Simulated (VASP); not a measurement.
# Sr3MgO4 (Pmmm) in VASP: reference runs

How does Sr3MgO4 come out in PBE? The cell is run as given and disturbed.

Program: VASP 6.6.1. These are calculated values, not measurements. Logs are shortened: lines on timing, memory, paths and dates and some standing lists are left out, and cuts for length are marked.

## (1) The structure

Symmetry: Pmmm, No. 47, orthorhombic system. The conventional cell has a = 3.507 Å, b = 5.076 Å, c = 7.118 Å, α = 90.00°, β = 90.00°, γ = 90.00°. Around Sr (site symmetry mm2) lie 6 O at 2.44 to 2.56 Å. Around Sr (site symmetry mmm) lie 6 O at 2.54 to 2.67 Å. Around Mg (site symmetry mmm) lie 6 O at 2.34 to 2.54 Å. O (site symmetry mm2) is surrounded by 2 Mg at 2.34 Å and 4 Sr at 2.54 to 2.67 Å. O (site symmetry mmm) has 4 Sr at 2.44 Å and 2 Mg at 2.54 Å as nearest neighbours. O (site symmetry mmm) has 6 Sr at 2.54 to 2.56 Å as nearest neighbours.

The cell comes from a database or a generator and needn't be the stable form of this composition.

## (2) Single point, PBE

INCAR reads:

```
SYSTEM = Sr3MgO4
PREC = Accurate ; ENCUT = 520
EDIFF = 1E-7 ; ISMEAR = -1
SIGMA = 0.05 ; LREAL = .FALSE.
LASPH = .TRUE. ; NELM = 60
ALGO = Normal ; ISIF = 2
LWAVE = .FALSE. ; LCHARG = .TRUE.
GGA = PE ; LELF = .TRUE.
LVHAR = .TRUE. ; NBANDS = 38
```

KPOINTS reads:

```
Automatic mesh
0
G
  8 5 4
  0 0 0
```

POSCAR reads:

```
Sr3MgO4
1.0
    3.5069670000      0.0000000000      0.0000000000
    0.0000000000      5.0757610000      0.0000000000
    0.0000000000      0.0000000000      7.1176910000
Sr Mg O
3 1 4
Direct
    0.5000000000      0.5000000000      0.7611410000
    0.0000000000      0.0000000000      0.5000000000
    0.5000000000      0.5000000000      0.2388590000
    0.0000000000      0.0000000000      0.0000000000
    0.5000000000      0.0000000000      0.2180340000
    0.0000000000      0.5000000000      0.0000000000
    0.5000000000      0.0000000000      0.7819660000
    0.0000000000      0.5000000000      0.5000000000
```

Potentials or basis: VASP PAW PBE potentials, release 64 (Sr_sv, Mg, O).

Command:

```
$ cat potpaw_PBE.64/Sr_sv/POTCAR potpaw_PBE.64/Mg/POTCAR potpaw_PBE.64/O/POTCAR > POTCAR
$ mpirun -np 1 vasp_std > vasp.out
```

OUTCAR:

```text
SYSTEM = Sr3MgO4
   PREC = Accurate
   ENCUT = 520
   EDIFF = 1E-7
   ISMEAR = -1
   LREAL = .FALSE.
   LASPH = .TRUE.
   NELM = 60
   ISIF = 2
   GGA = PE

 ion  position               nearest neighbor table
   1  0.500  0.500  0.761-   6 2.44   6 2.44   7 2.54   7 2.54   8 2.56   8 2.56   3 3.40   4 3.52
                             4 3.52   4 3.52   4 3.52   2 3.60   2 3.60   2 3.60   2 3.60   3 3.72
   2  0.000  0.000  0.500-   8 2.54   8 2.54   5 2.67   7 2.67   5 2.67   7 2.67   4 3.56   4 3.56
                             3 3.60   3 3.60   1 3.60   3 3.60   1 3.60   1 3.60   1 3.60   3 3.60
   3  0.500  0.500  0.239-   6 2.44   6 2.44   5 2.54   5 2.54   8 2.56   8 2.56   1 3.40   4 3.52
                             4 3.52   4 3.52   4 3.52   2 3.60   2 3.60   2 3.60   2 3.60   1 3.72
   4  0.000  0.000  0.000-   5 2.34   7 2.34   5 2.34   7 2.34   6 2.54   6 2.54   3 3.52   3 3.52
                             1 3.52   3 3.52   1 3.52   1 3.52   1 3.52   3 3.52   2 3.56   2 3.56
   5  0.500  0.000  0.218-   4 2.34   4 2.34   3 2.54   3 2.54   2 2.67   2 2.67
   6  0.000  0.500  0.000-   1 2.44   3 2.44   1 2.44   3 2.44   4 2.54   4 2.54
   7  0.500  0.000  0.782-   4 2.34   4 2.34   1 2.54   1 2.54   2 2.67   2 2.67
   8  0.000  0.500  0.500-   2 2.54   2 2.54   3 2.56   1 2.56   1 2.56   3 2.56

  LATTYP: Found a simple orthorhombic cell.
 ALAT       =     3.5069670000
 B/A-ratio  =     1.4473364021
 C/A-ratio  =     2.0295859642

  Lattice vectors:

 A1 = (   3.5069670000,   0.0000000000,   0.0000000000)
 A2 = (   0.0000000000,   5.0757610000,   0.0000000000)
 A3 = (   0.0000000000,   0.0000000000,   7.1176910000)

Analysis of symmetry for initial positions (statically):
=====================================================================
 Subroutine PRICEL returns:
 Original cell was already a primitive cell.

 Routine SETGRP: Setting up the symmetry group for a
 simple orthorhombic supercell.

 Subroutine GETGRP returns: Found  8 space group operations
 (whereof  8 operations were pure point group operations)
 out of a pool of  8 trial point group operations.

The static configuration has the point symmetry D_2h.

Analysis of symmetry for dynamics (positions and initial velocities):
=====================================================================
 Subroutine PRICEL returns:
 Original cell was already a primitive cell.

 Routine SETGRP: Setting up the symmetry group for a
 simple orthorhombic supercell.

 Subroutine GETGRP returns: Found  8 space group operations
 (whereof  8 operations were pure point group operations)
 out of a pool of  8 trial point group operations.

The dynamic configuration has the point symmetry D_2h.

 Subroutine INISYM returns: Found  8 space group operations
[... 120 lines left out ...]
   NELECT =      56.0000    total number of electrons
   NUPDOWN=      -1.0000    fix difference up-down
   EMIN   =  10.00;   EMAX   =-10.00  energy-range for DOS
   EFERMI =   0.00;   METHOD = LEGACY
   ISMEAR =    -1;   SIGMA  =   0.05  broadening in eV -4-tet -1-fermi 0-gaus
   EFERMI_NEDOS =   21; number of points for ismear=-14 and -15
   IALGO  =     38    algorithm
   IMIX   =      4    mixing-type and parameters
     AMIX     =   0.40;   BMIX     =  1.00
     AMIX_MAG =   1.60;   BMIX_MAG =  1.00
  volume/ion in A,a.u.               =      15.84       106.88
  Fermi-wavevector in a.u.,A,eV,Ry     =   1.247039  2.356563 21.158520  1.555107
  Thomas-Fermi vector in A             =   2.381190
   LORBIT       =      0    0 simple, 1 ext, 2 COOP (PROOUT), +10 PAW based schemes
   GGA     = PE    functional components
   LHFCALC =     F    Hartree Fock is set to
   AEXX    =    0.0000 exact exchange contribution
   IVDW    =     0    specifies the selected vdW correction
   LEPSILON=     F    determine dielectric tensor
   LRPA    =     F    only Hartree local field effects (RPA)
 non-spin polarized calculation
  energy-cutoff  :      520.00
  volume of cell :      126.70
 maximum number of plane-waves:      3444
 NGX is ok and might be reduce to    28
   NGX = 13   NGY = 19   NGZ = 27

 number of electron      56.0000008 magnetization

 Free energy of the ion-electron system (eV)
  ---------------------------------------------------
  ext. energy  EPLUGINS =         0.00000000
  ---------------------------------------------------
  free energy    TOTEN  =       -46.69884566 eV

  energy without entropy =      -46.69884566  energy(sigma->0) =      -46.69884566

 E-fermi :   2.9493     XC(G=0):  -9.9918

 val. band max:        1.7720417774   @ k =   0.0000   0.0000   0.0000
 cond. band min:       4.6986186989   @ k =   0.0000   0.0000   0.0000
 fundamental gap:      2.9265769215
 Fermi energy:         2.9492976906

 k-point     1 :       0.0000    0.0000    0.0000
  band No.  band energies     occupation
      1     -31.2870      2.00000
      2     -30.2248      2.00000
      3     -30.1575      2.00000
      4     -14.7537      2.00000
      5     -14.3473      2.00000
      6     -13.7417      2.00000
[... 973 lines left out ...]
     37      10.1269      0.00000
     38      10.5558      0.00000

 [... further k-points ...]

------------------------ aborting loop because EDIFF is reached ----------------------------------------

  FORCE on cell =-STRESS in cart. coord.  units (eV):
  Direction    XX          YY          ZZ          XY          YZ          ZX
  --------------------------------------------------------------------------------------
  -------------------------------------------------------------------------------------
  Total       -0.0528293     -0.0864407     -0.1492786      0.0000000      0.0000000      0.0000000
  in kB       -0.6680573     -1.0930928     -1.8877134      0.0000000      0.0000000      0.0000000
  external PRESSURE =      -1.2162878 kB  Pullay stress =       0.0000000 kB

 VOLUME and BASIS-vectors are now :
 -----------------------------------------------------------------------------
  energy-cutoff  :      520.00
  volume of cell :      126.70
      direct lattice vectors                 reciprocal lattice vectors
     3.506967000  0.000000000  0.000000000     0.285146681  0.000000000  0.000000000
     0.000000000  5.075761000  0.000000000     0.000000000  0.197014792  0.000000000
     0.000000000  0.000000000  7.117691000     0.000000000  0.000000000  0.140495000

 POSITION                                       TOTAL-FORCE (eV/Angst)
 -----------------------------------------------------------------------------------
      1.75348      2.53788      5.41757         0.000000      0.000000      0.030566
      0.00000      0.00000      3.55885        -0.000000      0.000000      0.000000
      1.75348      2.53788      1.70012        -0.000000      0.000000     -0.030566
      0.00000      0.00000      0.00000        -0.000000      0.000000      0.000000
      1.75348      0.00000      1.55190        -0.000000      0.000000      0.028902
      0.00000      2.53788      0.00000        -0.000000      0.000000      0.000000
      1.75348      0.00000      5.56579        -0.000000      0.000000     -0.028902
      0.00000      2.53788      3.55885        -0.000000      0.000000      0.000000
 -----------------------------------------------------------------------------------
    total drift:                                0.000000      0.000000      0.000000

  FREE ENERGIE OF THE ION-ELECTRON SYSTEM (eV)
  ---------------------------------------------------
  free  energy   TOTEN  =       -46.6988456576 eV

  energy  without entropy=      -46.6988456576  energy(sigma->0) =      -46.69884566
```

stdout:

```text
POSCAR found type information on POSCAR SrMgO
 POSCAR found :  3 types and       8 ions
 scaLAPACK will be used
 LDA part: xc-table for (Slater+PW92), standard interpolation
 POSCAR, INCAR and KPOINTS ok, starting setup
 FFT: planning ... GRIDC
 FFT: planning ... GRID_SOFT
 FFT: planning ... GRID
 WAVECAR not read
 entering main loop
```

Wall time 1.8 min (1 thread of Intel Xeon 6975P-C (Granite Rapids), shared host); peak memory 0.35 GiB.

Results:

```yaml
Free_energy: -46.6988 eV
Pressure: -0.1 GPa
Largest_force: 0.031 eV/Å
Band_gap_on_the_k_mesh: 2.93 eV, direct
```

Forces on the atoms (eV/Å):
```
Sr   0.000  0.000  0.031
Sr   0.000  0.000  0.000
Sr   0.000  0.000 -0.031
Mg   0.000  0.000  0.000
O    0.000  0.000  0.029
O    0.000  0.000  0.000
O    0.000  0.000 -0.029
O    0.000  0.000  0.000
```

Caveat: an odd mesh through Γ misses points on the zone boundary, where band edges often lie. A hybrid or GW would open this gap; PBE tends to underestimate it.

## (3) Single point, PBE (atoms moved at random, drawn with an rms of 0.05 Å)

INCAR reads:

```
SYSTEM = Sr3MgO4
PREC = Accurate ; ENCUT = 520
EDIFF = 1E-7 ; ISMEAR = -1
SIGMA = 0.05 ; LREAL = .False.
LASPH = .True. ; NELM = 100
ALGO = Normal ; ISIF = 2
LWAVE = .False. ; LCHARG = .False.
GGA = PE ; NBANDS = 38
```

KPOINTS reads:

```
regular mesh
0
Gamma
  8 5 4
  0 0 0
```

POSCAR reads:

```
Sr3MgO4
1.0
    3.5069670000      0.0000000000      0.0000000000
    0.0000000000      5.0757610000      0.0000000000
    0.0000000000      0.0000000000      7.1176910000
Sr Mg O
3 1 4
Direct
    0.4878950000      0.4966540000      0.7674710000
   -0.0044740000     -0.0031410000      0.4959750000
    0.4969430000      0.4997510000      0.2417100000
   -0.0003810000      0.0008420000      0.0108380000
    0.4949070000     -0.0044560000      0.2165510000
   -0.0183890000      0.4944670000     -0.0037380000
    0.5123410000      0.0025300000      0.7821870000
    0.0146870000      0.5018350000      0.4954280000
```

Potentials or basis: VASP PAW PBE potentials, release 64 (Sr_sv, Mg, O).

Command:

```
$ cat potpaw_PBE.64/Sr_sv/POTCAR potpaw_PBE.64/Mg/POTCAR potpaw_PBE.64/O/POTCAR > POTCAR
$ mpirun -np 1 vasp_std > vasp.out
```

OUTCAR:

```text
SYSTEM = Sr3MgO4
   PREC = Accurate
   ENCUT = 520
   EDIFF = 1E-7
   ISMEAR = -1
   LREAL = .False.
   LASPH = .True.
   NELM = 100
   ISIF = 2
   GGA = PE

 ion  position               nearest neighbor table
   1  0.488  0.497  0.767-   6 2.38   6 2.41   7 2.51   8 2.55   7 2.57   8 2.68   3 3.38   4 3.50
                             4 3.53   4 3.54   4 3.57   2 3.63   2 3.63   2 3.65   2 3.65   3 3.74
   2  0.996  0.997  0.496-   8 2.51   8 2.56   7 2.65   5 2.65   5 2.65   7 2.73   4 3.45   3 3.56
                             3 3.57   3 3.58   3 3.59   1 3.63   1 3.63   1 3.65   1 3.65   4 3.66
   3  0.497  0.500  0.242-   6 2.44   8 2.47   6 2.51   5 2.52   8 2.56   5 2.57   1 3.38   4 3.49
                             4 3.49   4 3.50   4 3.50   2 3.56   2 3.57   2 3.58   2 3.59   1 3.74
   4  1.000  0.001  0.011-   5 2.27   5 2.30   7 2.36   7 2.43   6 2.51   6 2.57   2 3.45   3 3.49
                             3 3.49   3 3.50   1 3.50   3 3.50   1 3.53   1 3.54   1 3.57   2 3.66
   5  0.495  0.996  0.217-   4 2.27   4 2.30   3 2.52   3 2.57   2 2.65   2 2.65
   6  0.982  0.494  0.996-   1 2.38   1 2.41   3 2.44   4 2.51   3 2.51   4 2.57
   7  0.512  0.003  0.782-   4 2.36   4 2.43   1 2.51   1 2.57   2 2.65   2 2.73
   8  0.015  0.502  0.495-   3 2.47   2 2.51   1 2.55   3 2.56   2 2.56   1 2.68

  LATTYP: Found a simple orthorhombic cell.
 ALAT       =     3.5069670000
 B/A-ratio  =     1.4473364021
 C/A-ratio  =     2.0295859642

  Lattice vectors:

 A1 = (   3.5069670000,   0.0000000000,   0.0000000000)
 A2 = (   0.0000000000,   5.0757610000,   0.0000000000)
 A3 = (   0.0000000000,   0.0000000000,   7.1176910000)

Analysis of symmetry for initial positions (statically):
=====================================================================
 Subroutine PRICEL returns:
 Original cell was already a primitive cell.

 Routine SETGRP: Setting up the symmetry group for a
 simple orthorhombic supercell.

 Subroutine GETGRP returns: Found  1 space group operations
 (whereof  1 operations were pure point group operations)
 out of a pool of  8 trial point group operations.

The static configuration has the point symmetry C_1 .

Analysis of symmetry for dynamics (positions and initial velocities):
[... 153 lines left out ...]
   LRPA    =     F    only Hartree local field effects (RPA)
 non-spin polarized calculation
  energy-cutoff  :      520.00
  volume of cell :      126.70
 maximum number of plane-waves:      3444
 NGX is ok and might be reduce to    28
   NGX = 13   NGY = 19   NGZ = 27

 number of electron      56.0000002 magnetization

 Free energy of the ion-electron system (eV)
  ---------------------------------------------------
  ext. energy  EPLUGINS =         0.00000000
  ---------------------------------------------------
  free energy    TOTEN  =       -46.62144292 eV

  energy without entropy =      -46.62144292  energy(sigma->0) =      -46.62144292

 E-fermi :   2.8914     XC(G=0):  -9.9895

 val. band max:        1.7670481616   @ k =   0.0000   0.0000   0.0000
 cond. band min:       4.6907362981   @ k =   0.0000   0.0000   0.0000
 fundamental gap:      2.9236881365
 Fermi energy:         2.8913886103

 k-point     1 :       0.0000    0.0000    0.0000
  band No.  band energies     occupation
      1     -31.2955      2.00000
      2     -30.3007      2.00000
      3     -30.0645      2.00000
      4     -14.7846      2.00000
      5     -14.4182      2.00000
      6     -13.6985      2.00000
[... 973 lines left out ...]
     37       9.6090      0.00000
     38      10.0453      0.00000

 [... further k-points ...]

------------------------ aborting loop because EDIFF is reached ----------------------------------------

  FORCE on cell =-STRESS in cart. coord.  units (eV):
  Direction    XX          YY          ZZ          XY          YZ          ZX
  --------------------------------------------------------------------------------------
  -------------------------------------------------------------------------------------
  Total        0.2103012     -0.0584419      0.2931991     -0.0022577      0.0804508     -0.3387123
  in kB        2.6593801     -0.7390314      3.7076709     -0.0285497      1.0173467     -4.2832126
  external PRESSURE =       1.8760065 kB  Pullay stress =       0.0000000 kB

 VOLUME and BASIS-vectors are now :
 -----------------------------------------------------------------------------
  energy-cutoff  :      520.00
  volume of cell :      126.70
      direct lattice vectors                 reciprocal lattice vectors
     3.506967000  0.000000000  0.000000000     0.285146681  0.000000000  0.000000000
     0.000000000  5.075761000  0.000000000     0.000000000  0.197014792  0.000000000
     0.000000000  0.000000000  7.117691000     0.000000000  0.000000000  0.140495000

 POSITION                                       TOTAL-FORCE (eV/Angst)
 -----------------------------------------------------------------------------------
      1.71103      2.52090      5.46262         0.046757      0.107037     -0.430005
      3.49128      5.05982      3.53020         0.003703      0.078877      0.538871
      1.74276      2.53662      1.72042        -0.009590     -0.083722     -0.143510
      3.50563      0.00427      0.07714        -0.133674      0.074194     -0.564792
      1.73562      5.05314      1.54134        -0.009010      0.098890      0.040213
      3.44248      2.50980      7.09109         0.453482     -0.040326      0.596647
      1.79676      0.01284      5.56737        -0.057364     -0.163490     -0.070164
      0.05151      2.54719      3.52630        -0.294304     -0.071461      0.032740
 -----------------------------------------------------------------------------------
    total drift:                                0.000359     -0.000151      0.000194

  FREE ENERGIE OF THE ION-ELECTRON SYSTEM (eV)
  ---------------------------------------------------
  free  energy   TOTEN  =       -46.6214429180 eV

  energy  without entropy=      -46.6214429179  energy(sigma->0) =      -46.62144292
```

OSZICAR:

```text
N       E                     dE             d eps       ncg     rms          rms(c)
DAV:   1     0.355249495460E+03    0.35525E+03   -0.29405E+04  6376   0.140E+03
DAV:   2    -0.276169501886E+02   -0.38287E+03   -0.37062E+03  7842   0.319E+02
DAV:   3    -0.543042151680E+02   -0.26687E+02   -0.26576E+02  8778   0.800E+01
DAV:   4    -0.552577014473E+02   -0.95349E+00   -0.95169E+00  9402   0.122E+01
DAV:   5    -0.552802066854E+02   -0.22505E-01   -0.22504E-01  8318   0.154E+00    0.328E+01
DAV:   6    -0.470318375418E+02    0.82484E+01   -0.47478E+01  7176   0.288E+01    0.385E+01
DAV:   7    -0.468418165443E+02    0.19002E+00   -0.31054E+00  8060   0.805E+00    0.256E+01
DAV:   8    -0.466588677031E+02    0.18295E+00   -0.14459E+00  7528   0.670E+00    0.380E+00
DAV:   9    -0.466180471016E+02    0.40821E-01   -0.21799E-01  7904   0.264E+00    0.129E+00
DAV:  10    -0.466201163845E+02   -0.20693E-02   -0.23221E-02  7852   0.743E-01    0.444E-01
DAV:  11    -0.466213112123E+02   -0.11948E-02   -0.38093E-03  8400   0.302E-01    0.153E-01
DAV:  12    -0.466213588740E+02   -0.47662E-04   -0.80746E-04  9090   0.164E-01    0.508E-02
DAV:  13    -0.466214345631E+02   -0.75689E-04   -0.19910E-04  7384   0.699E-02    0.314E-02
DAV:  14    -0.466214403691E+02   -0.58061E-05   -0.10271E-05  8760   0.180E-02    0.194E-02
DAV:  15    -0.466214427876E+02   -0.24185E-05   -0.43956E-06  7728   0.125E-02    0.723E-03
DAV:  16    -0.466214429222E+02   -0.13463E-06   -0.11906E-06  8088   0.622E-03    0.324E-03
DAV:  17    -0.466214429180E+02    0.42155E-08   -0.21208E-07  6352   0.247E-03
   1 F= -.46621443E+02 E0= -.46621443E+02  d E =-.545659E-10
```

Run time: 3.8 min. Hardware: 1 thread of Intel Xeon 6975P-C (Granite Rapids), shared host; peak memory 0.46 GiB.

What came out:

| Item | Value |
| --- | --- |
| Free energy | -46.6214 eV |
| Pressure | 0.2 GPa |
| Largest force | 0.751 eV/Å |
| Band gap on the k mesh | 2.92 eV, direct |

Forces on the atoms (eV/Å):
```
Sr   0.047  0.107 -0.430
Sr   0.004  0.079  0.539
Sr  -0.010 -0.084 -0.144
Mg  -0.134  0.074 -0.565
O   -0.009  0.099  0.040
O    0.453 -0.040  0.597
O   -0.057 -0.163 -0.070
O   -0.294 -0.071  0.033
```

Caveat: an odd mesh through Γ misses points on the zone boundary, where band edges often lie.
